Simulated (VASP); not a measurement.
# HfOs (Pm-3m) in VASP: notebook

HfOs is run at these levels: PBEsol; tasks: elastic constants.

Everything below comes from runs of VASP 6.6.1. Logs are shortened: lines on timing, memory, paths and dates and some standing lists are left out, and cuts for length are marked.

**1. The cell of the first run**

Symmetry: Pm-3m, No. 221, cubic system. Conventional cell: a = 3.195 Å, b = 3.195 Å, c = 3.195 Å, α = 90.00°, β = 90.00°, γ = 90.00°. Hf (site symmetry m-3m) has 8 Os at 2.77 Å and 6 Hf at 3.19 Å within 3.6 Å. Within 3.6 Å of Os (site symmetry m-3m) lie 8 Hf at 2.77 Å and 6 Os at 3.19 Å.

**2. Elastic constants, PBEsol**

File INCAR:

```
SYSTEM = HfOs
PREC     = Accurate       ! precision mode
ENCUT    = 600            ! plane-wave cutoff, eV
EDIFF    = 1E-8           ! SCF threshold, eV
ISMEAR   = -1             ! smearing method
SIGMA    = 0.1            ! smearing width, eV
LREAL    = .FALSE.        ! projectors in reciprocal space
LASPH    = .TRUE.         ! aspherical terms in the spheres
NELM     = 120            ! most SCF steps
ALGO     = Normal         ! electronic algorithm
ISIF     = 3              ! what is computed and relaxed
LWAVE    = .FALSE.        ! write WAVECAR
LCHARG   = .TRUE.         ! write CHGCAR
GGA      = PS             ! functional
IBRION   = 6              ! ionic algorithm
NFREE    = 2            
POTIM    = 0.015          ! step
NSW      = 1              ! ionic steps
GGA_COMPAT= .FALSE.
```

File KPOINTS:

```
Automatic mesh
0
G
  14 14 14
  0 0 0
```

File POSCAR:

```
HfOs
1.0
    3.1945788717      0.0000000000      0.0000000000
    0.0000000000      3.1945788717      0.0000000000
    0.0000000000      0.0000000000      3.1945788717
Hf Os
1 1
Direct
    0.0000000000      0.0000000000      0.0000000000
    0.5000000000      0.5000000000      0.5000000000
```

Potentials or basis: VASP PAW PBE potentials, release 64 (Hf_pv, Os).

The run is started by

```console
$ cat potpaw_PBE.64/Hf_pv/POTCAR potpaw_PBE.64/Os/POTCAR > POTCAR
$ mpirun -np 1 vasp_std > vasp.out
```

OUTCAR:

```text
SYSTEM = HfOs
   PREC = Accurate
   ENCUT = 600
   EDIFF = 1E-8
   ISMEAR = -1
   LREAL = .FALSE.
   LASPH = .TRUE.
   NELM = 120
   ISIF = 3
   GGA = PS
   IBRION = 6
   NFREE = 2
   POTIM = 0.015
   NSW = 1

 ion  position               nearest neighbor table
   1  0.000  0.000  0.000-   2 2.77   2 2.77   2 2.77   2 2.77   2 2.77   2 2.77   2 2.77   2 2.77

   2  0.500  0.500  0.500-   1 2.77   1 2.77   1 2.77   1 2.77   1 2.77   1 2.77   1 2.77   1 2.77

  LATTYP: Found a simple cubic cell.
 ALAT       =     3.1945788717

  Lattice vectors:

 A1 = (   3.1945788717,   0.0000000000,   0.0000000000)
 A2 = (   0.0000000000,   3.1945788717,   0.0000000000)
 A3 = (   0.0000000000,   0.0000000000,   3.1945788717)

Analysis of symmetry for initial positions (statically):
=====================================================================
 Subroutine PRICEL returns:
 Original cell was already a primitive cell.

 Routine SETGRP: Setting up the symmetry group for a
 simple cubic supercell.

 Subroutine GETGRP returns: Found 48 space group operations
 (whereof 48 operations were pure point group operations)
 out of a pool of 48 trial point group operations.

The static configuration has the point symmetry O_h .

Analysis of symmetry for dynamics (positions and initial velocities):
=====================================================================
 Subroutine PRICEL returns:
 Original cell was already a primitive cell.

 Routine SETGRP: Setting up the symmetry group for a
 simple cubic supercell.

 Subroutine GETGRP returns: Found 48 space group operations
 (whereof 48 operations were pure point group operations)
 out of a pool of 48 trial point group operations.

The dynamic configuration has the point symmetry O_h .

 Subroutine INISYM returns: Found 48 space group operations
 (whereof 48 operations are pure point group operations),
 and found     1 'primitive' translations

----------------------------------------------------------------------------------------

                                     Primitive cell

  volume of cell :      32.6017

  direct lattice vectors                    reciprocal lattice vectors
     3.194578872  0.000000000  0.000000000     0.313030305  0.000000000  0.000000000
     0.000000000  3.194578872  0.000000000     0.000000000  0.313030305  0.000000000
     0.000000000  0.000000000  3.194578872     0.000000000  0.000000000  0.313030305

  length of vectors
     3.194578872  3.194578872  3.194578872     0.313030305  0.313030305  0.313030305

  position of ions in fractional coordinates (direct lattice)
     0.000000000  0.000000000  0.000000000
     0.500000000  0.500000000  0.500000000

  ion indices of the primitive-cell ions
   primitive index   ion index
                 1           1
                 2           2

----------------------------------------------------------------------------------------

 KPOINTS: Automatic mesh

Automatic generation of k-mesh.
 Grid dimensions read from file:
 generate k-points for:   14   14   14

 Generating k-lattice:

  Cartesian coordinates                     Fractional coordinates (reciprocal lattice)
     0.022359308  0.000000000  0.000000000     0.071428571  0.000000000  0.000000000
     0.000000000  0.022359308  0.000000000     0.000000000  0.071428571  0.000000000
     0.000000000  0.000000000  0.022359308     0.000000000  0.000000000  0.071428571

  Length of vectors
     0.022359308  0.022359308  0.022359308
[... 110 lines left out ...]
  -------------------------------------------------------------------------------------
  Total        1.2576463      1.2576463      1.2576463      0.0000000     -0.0000000      0.0000000
  in kB       61.8056613     61.8056613     61.8056613      0.0000000     -0.0000000      0.0000000
  external PRESSURE =      61.8056613 kB  Pullay stress =       0.0000000 kB
[... 89 lines left out ...]
  FREE ENERGIE OF THE ION-ELECTRON SYSTEM (eV)
  ---------------------------------------------------
  free  energy   TOTEN  =       -24.1056837106 eV

  energy  without entropy=      -24.0961422746  energy(sigma->0) =      -24.10091299

[... ionic steps 4 to 14 ...]

--------------------------------------- Ionic step       15  -------------------------------------------

 number of electron      18.0000000 magnetization

------------------------ aborting loop because EDIFF is reached ----------------------------------------
[... 67 lines left out ...]
--------------------------------------- Ionic step       17  -------------------------------------------

 number of electron      18.0000000 magnetization

 Free energy of the ion-electron system (eV)
  ---------------------------------------------------
  ext. energy  EPLUGINS =         0.00000000
  ---------------------------------------------------
  free energy    TOTEN  =       -24.13488967 eV

  energy without entropy =      -24.12578806  energy(sigma->0) =      -24.13033887

 E-fermi :   7.3363     XC(G=0): -13.0913

 val. band max:        7.2333490181   @ k =   0.0714   0.5000   0.3571
 cond. band min:       7.3599076734   @ k =   0.3571   0.0000   0.5000
 fundamental gap:      0.1265586553
 Fermi energy:         7.3363136402

 k-point     1 :       0.0000    0.0000    0.0000
  band No.  band energies     occupation
      1     -22.8018      2.00000
      2     -22.8017      2.00000
      3     -22.8017      2.00000
      4      -1.8903      2.00000
      5       1.7271      2.00000
      6       1.7283      2.00000
      7       5.7158      2.00000
      8       5.7172      2.00000
      9       5.7172      2.00000
     10       9.9628      0.00000
     11       9.9669      0.00000
     12      13.7414      0.00000
     13      13.7424      0.00000
[... 354 lines left out ...]
  band No.  band energies     occupation
      1     -23.1589      2.00000
      2     -22.9486      2.00000
      3     -22.7714      2.00000
      4       1.1250      2.00000
      5       2.6900      2.00000
      6       4.0403      2.00000
      7       4.6601      2.00000
      8       5.2700      2.00000
      9       5.5528      2.00000
     10       8.1099      0.00087
     11       8.8225      0.00000
     12      10.1602      0.00000
     13      10.5829      0.00000

 [... further k-points ...]

------------------------ aborting loop because EDIFF is reached ----------------------------------------

  FORCE on cell =-STRESS in cart. coord.  units (eV):
  Direction    XX          YY          ZZ          XY          YZ          ZX
  --------------------------------------------------------------------------------------
  -------------------------------------------------------------------------------------
  Total        1.2602109      1.2627888      1.2627888      0.0000000      0.0000000      0.0000000
  in kB       61.9316971     62.0583842     62.0583842      0.0000000      0.0000000      0.0000000
  external PRESSURE =      62.0161552 kB  Pullay stress =       0.0000000 kB
[... 17 lines left out ...]
  FREE ENERGIE OF THE ION-ELECTRON SYSTEM (eV)
  ---------------------------------------------------
  free  energy   TOTEN  =       -24.1348896736 eV

  energy  without entropy=      -24.1257880630  energy(sigma->0) =      -24.13033887

 INTERNAL STRAIN TENSORS FROM STRAINED CELLS
 ============================================

 INTERNAL STRAIN TENSOR FOR ION    1 for displacements in x,y,z  (eV/Angst):
          X           Y           Z          XY          YZ          ZX
  --------------------------------------------------------------------------------
  x     0.00000     0.00000     0.00000     0.00000     0.00000     0.00000
  y     0.00000     0.00000     0.00000     0.00000     0.00000     0.00000
  z     0.00000     0.00000     0.00000     0.00000     0.00000     0.00000

 INTERNAL STRAIN TENSORS FROM DISPLACED ATOMS
 ============================================

 INTERNAL STRAIN TENSOR FOR ION    1 for displacements in x,y,z  (eV/Angst):
          X           Y           Z          XY          YZ          ZX
  --------------------------------------------------------------------------------
  x     0.00000     0.00000     0.00000     0.00000     0.00000     0.00000
  y     0.00000     0.00000     0.00000     0.00000     0.00000     0.00000
  z     0.00000     0.00000     0.00000     0.00000     0.00000     0.00000

 INTERNAL STRAIN TENSOR FOR ION    2 for displacements in x,y,z  (eV/Angst):
          X           Y           Z          XY          YZ          ZX
  --------------------------------------------------------------------------------
  x     0.00000     0.00000     0.00000     0.00000     0.00000     0.00000
  y     0.00000     0.00000     0.00000     0.00000     0.00000     0.00000
  z     0.00000     0.00000     0.00000     0.00000     0.00000     0.00000

 Eigenvectors and eigenvalues of the dynamical matrix
 ----------------------------------------------------

   1 f  =    4.970906 THz    31.233122 2PiTHz  165.811571 cm-1    20.558005 meV
             X         Y         Z           dx          dy          dz
      0.000000  0.000000  0.000000    -0.000000    0.718257    0.000000
      1.597289  1.597289  1.597289    -0.000000   -0.695777    0.000000
[... 21 lines left out ...]
   6 f/i=    0.000066 THz     0.000412 2PiTHz    0.002187 cm-1     0.000271 meV
             X         Y         Z           dx          dy          dz
      0.000000  0.000000  0.000000     0.000000    0.000000   -0.695777
      1.597289  1.597289  1.597289    -0.000000    0.000000   -0.718257

--------------------------------------------------------------------------------------------------------

 ELASTIC MODULI CONTR FROM IONIC RELAXATION (kBar)
 Direction    XX          YY          ZZ          XY          YZ          ZX
 --------------------------------------------------------------------------------
 XX           0.0000      0.0000      0.0000      0.0000      0.0000      0.0000
 YY           0.0000      0.0000      0.0000      0.0000      0.0000      0.0000
 ZZ           0.0000      0.0000      0.0000      0.0000      0.0000      0.0000
 XY           0.0000      0.0000      0.0000      0.0000      0.0000      0.0000
 YZ           0.0000      0.0000      0.0000      0.0000      0.0000      0.0000
 ZX           0.0000      0.0000      0.0000      0.0000      0.0000      0.0000
 --------------------------------------------------------------------------------

 TOTAL ELASTIC MODULI (kBar)
 Direction    XX          YY          ZZ          XY          YZ          ZX
 --------------------------------------------------------------------------------
 XX        4772.7367   1602.5031   1602.5031     -0.0000     -0.0000     -0.0000
 YY        1602.5031   4772.7367   1602.5031     -0.0000      0.0000      0.0000
 ZZ        1602.5031   1602.5031   4772.7367      0.0000      0.0000      0.0000
 XY          -0.0000     -0.0000      0.0000   1249.6638      0.0000      0.0000
 YZ          -0.0000      0.0000      0.0000      0.0000   1249.6638      0.0000
 ZX          -0.0000      0.0000      0.0000      0.0000      0.0000   1249.6638
 --------------------------------------------------------------------------------
```

Wall time 22 min (1 thread of Intel Xeon 6975P-C (Granite Rapids), shared host); peak memory 0.84 GiB.

Results:

| Property | Result |
| --- | --- |
| Elastic constants C11, C12, C44 | 483, 166, 125 GPa |
| Voigt bulk modulus | 272 GPa |
| Highest phonon frequency at Γ | 166 cm⁻¹ |

Phonon frequencies in cm⁻¹ (negative: imaginary):
```
              q point        frequencies
(0.000, 0.000, 0.000)  0 0 0 166 166 166
```

Elastic tensor in Voigt notation (GPa, in the Cartesian axes of the cell as first typed):
```
483 166 166   0   0   0
166 483 166   0   0   0
166 166 483   0   0   0
  0   0   0 125   0   0
  0   0   0   0 125   0
  0   0   0   0   0 125
```

Clamped-ion elastic tensor (GPa):
```
483 166 166   0   0   0
166 483 166   0   0   0
166 166 483   0   0   0
  0   0   0 125   0   0
  0   0   0   0 125   0
  0   0   0   0   0 125
```

On the elastic constants: the cell is under a pressure of 6.2 GPa, the mean of the first three numbers on OUTCAR's first "in kB" line. By the convention of its IBRION = 6 tables, VASP leaves the pressure out of the nine constants of the upper-left block (C11, C12, …, C33). The slopes of stress against strain, which give the moduli and decide stability, include it. So 6.2 GPa was added to those nine, and the others, such as C44, are unchanged. That makes C11 483 GPa in place of 477, and the Voigt bulk modulus 272 GPa in place of 266. The table in the OUTCAR excerpt is as VASP printed it.

Caveat: the cell is under stress, which shifts elastic constants; the PAW data sets were made with another functional, which shifts forces and pressure a little; spin-orbit coupling is left out, which moves the levels of the heavy elements.

**3. Elastic constants, PBEsol**

This run uses another cell than the first one, of 16.49 Å³/atom.

File INCAR:

```
SYSTEM = HfOs
ALGO = Normal
EDIFF = 1E-8
ENCUT = 600
GGA = PS
GGA_COMPAT = .FALSE.
IBRION = 6
ISIF = 3
ISMEAR = -1
LASPH = .TRUE.
LCHARG = .FALSE.
LREAL = .FALSE.
LWAVE = .FALSE.
NBANDS = 16
NELM = 120
NFREE = 2
NSW = 1
POTIM = 0.015
PREC = Accurate
SIGMA = 0.1
```

File KPOINTS:

```
k-points
0
G
  14 14 14
  0 0 0
```

File POSCAR:

```
HfOs
1.0
    3.2067069336      0.0000000000      0.0000000000
    0.0000000000      3.2067069336      0.0000000000
    0.0000000000      0.0000000000      3.2067069336
Hf Os
1 1
Direct
    0.0000000000      0.0000000000      0.0000000000
    0.5000000000      0.5000000000      0.5000000000
```

Potentials or basis: VASP PAW PBE potentials, release 64 (Hf_pv, Os).

The run is started by

```console
$ cat potpaw_PBE.64/Hf_pv/POTCAR potpaw_PBE.64/Os/POTCAR > POTCAR
$ mpirun -np 1 vasp_std > vasp.out
```

It took 44 min on 1 thread of AMD EPYC 7R13 (Zen 3), shared host; peak memory 0.9 GiB.

It converged, with:

| Item | Value |
| --- | --- |
| Elastic constants C11, C12, C44 | 467, 156, 120 GPa |
| Voigt bulk modulus | 260 GPa |
| Highest phonon frequency at Γ | 162 cm⁻¹ |

Phonon frequencies in cm⁻¹ (negative: imaginary):
```tsv
q point	frequencies
(0.000, 0.000, 0.000)	0 0 0 162 162 162
```

Elastic tensor in Voigt notation (GPa, in the Cartesian axes of the cell as first typed):
```
467 156 156   0   0   0
156 467 156   0   0   0
156 156 467   0   0   0
  0   0   0 120   0   0
  0   0   0   0 120   0
  0   0   0   0   0 120
```

Clamped-ion elastic tensor (GPa):
```
467 156 156   0   0   0
156 467 156   0   0   0
156 156 467   0   0   0
  0   0   0 120   0   0
  0   0   0   0 120   0
  0   0   0   0   0 120
```

On the elastic constants: here the cell is under a pressure of 3.2 GPa, so 3.2 GPa was added to the nine constants of the upper-left block (C11, C12, …, C33). That makes C11 467 GPa in place of 464, and the Voigt bulk modulus 260 GPa in place of 256.

Caveat: the cell is under stress, which shifts elastic constants; the PAW data sets were made with another functional, which shifts forces and pressure a little; spin-orbit coupling is left out, which moves the levels of the heavy elements.
